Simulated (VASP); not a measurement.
A run of VASP 6.6.1:

File INCAR:

```
PREC = Accurate
ENCUT = 520
EDIFF = 1E-6
ISMEAR = 0
SIGMA = 0.1
LREAL = F
LASPH = T
NELM = 80
ALGO = Fast
ISIF = 2
LWAVE = F
LCHARG = T
GGA = PE
LELF = T
LVHAR = T
NBANDS = 56
```

Contents of KPOINTS:

```
regular mesh
0
Gamma
  2 3 3
```

POSCAR

```
Na8Au3
1.0
    0.0000000000     -0.0000007400     11.2099220000
    3.7642150000     -3.7642151900      2.8024802500
    3.7642150000      3.7642151900     -2.8024802500
Au Na
3 8
Direct
    0.1198136088      0.0140269492     -0.0184249445
    0.4406669119      0.0052090106     -0.0061281930
    0.8900520139     -0.0085666803      0.0195793350
    0.3276483605      0.5669199028      0.8089093206
    0.1035537237      0.1567305522      0.5114446185
    0.1810168693      0.4759568462      0.1251597213
    0.4108804794      0.8355498583      0.4332801634
    0.8247234333      0.5247936764      0.8790100383
    0.5904029187      0.1549606815      0.5763426580
    0.6706536801      0.4315412985      0.1903761531
    0.9022641047      0.8497364344      0.4928298112
```

Potentials or basis: VASP PAW PBE potentials, release 64 (Au, Na_pv).

The run is started by

```sh
$ cat potpaw_PBE.64/Au/POTCAR potpaw_PBE.64/Na_pv/POTCAR > POTCAR
$ mpirun -np 1 vasp_std > vasp.out
```

Hardware: 1 thread of Intel(R) Xeon(R) 6975P-C (Granite Rapids), on a shared host.

**Question.** How long does it take, and how much memory?

**Answer.** It took 2.6 min on 1 thread of Intel(R) Xeon(R) 6975P-C (Granite Rapids), on a shared host, peak memory 0.49 GiB. Counts: scf iterations 15, k points 10.
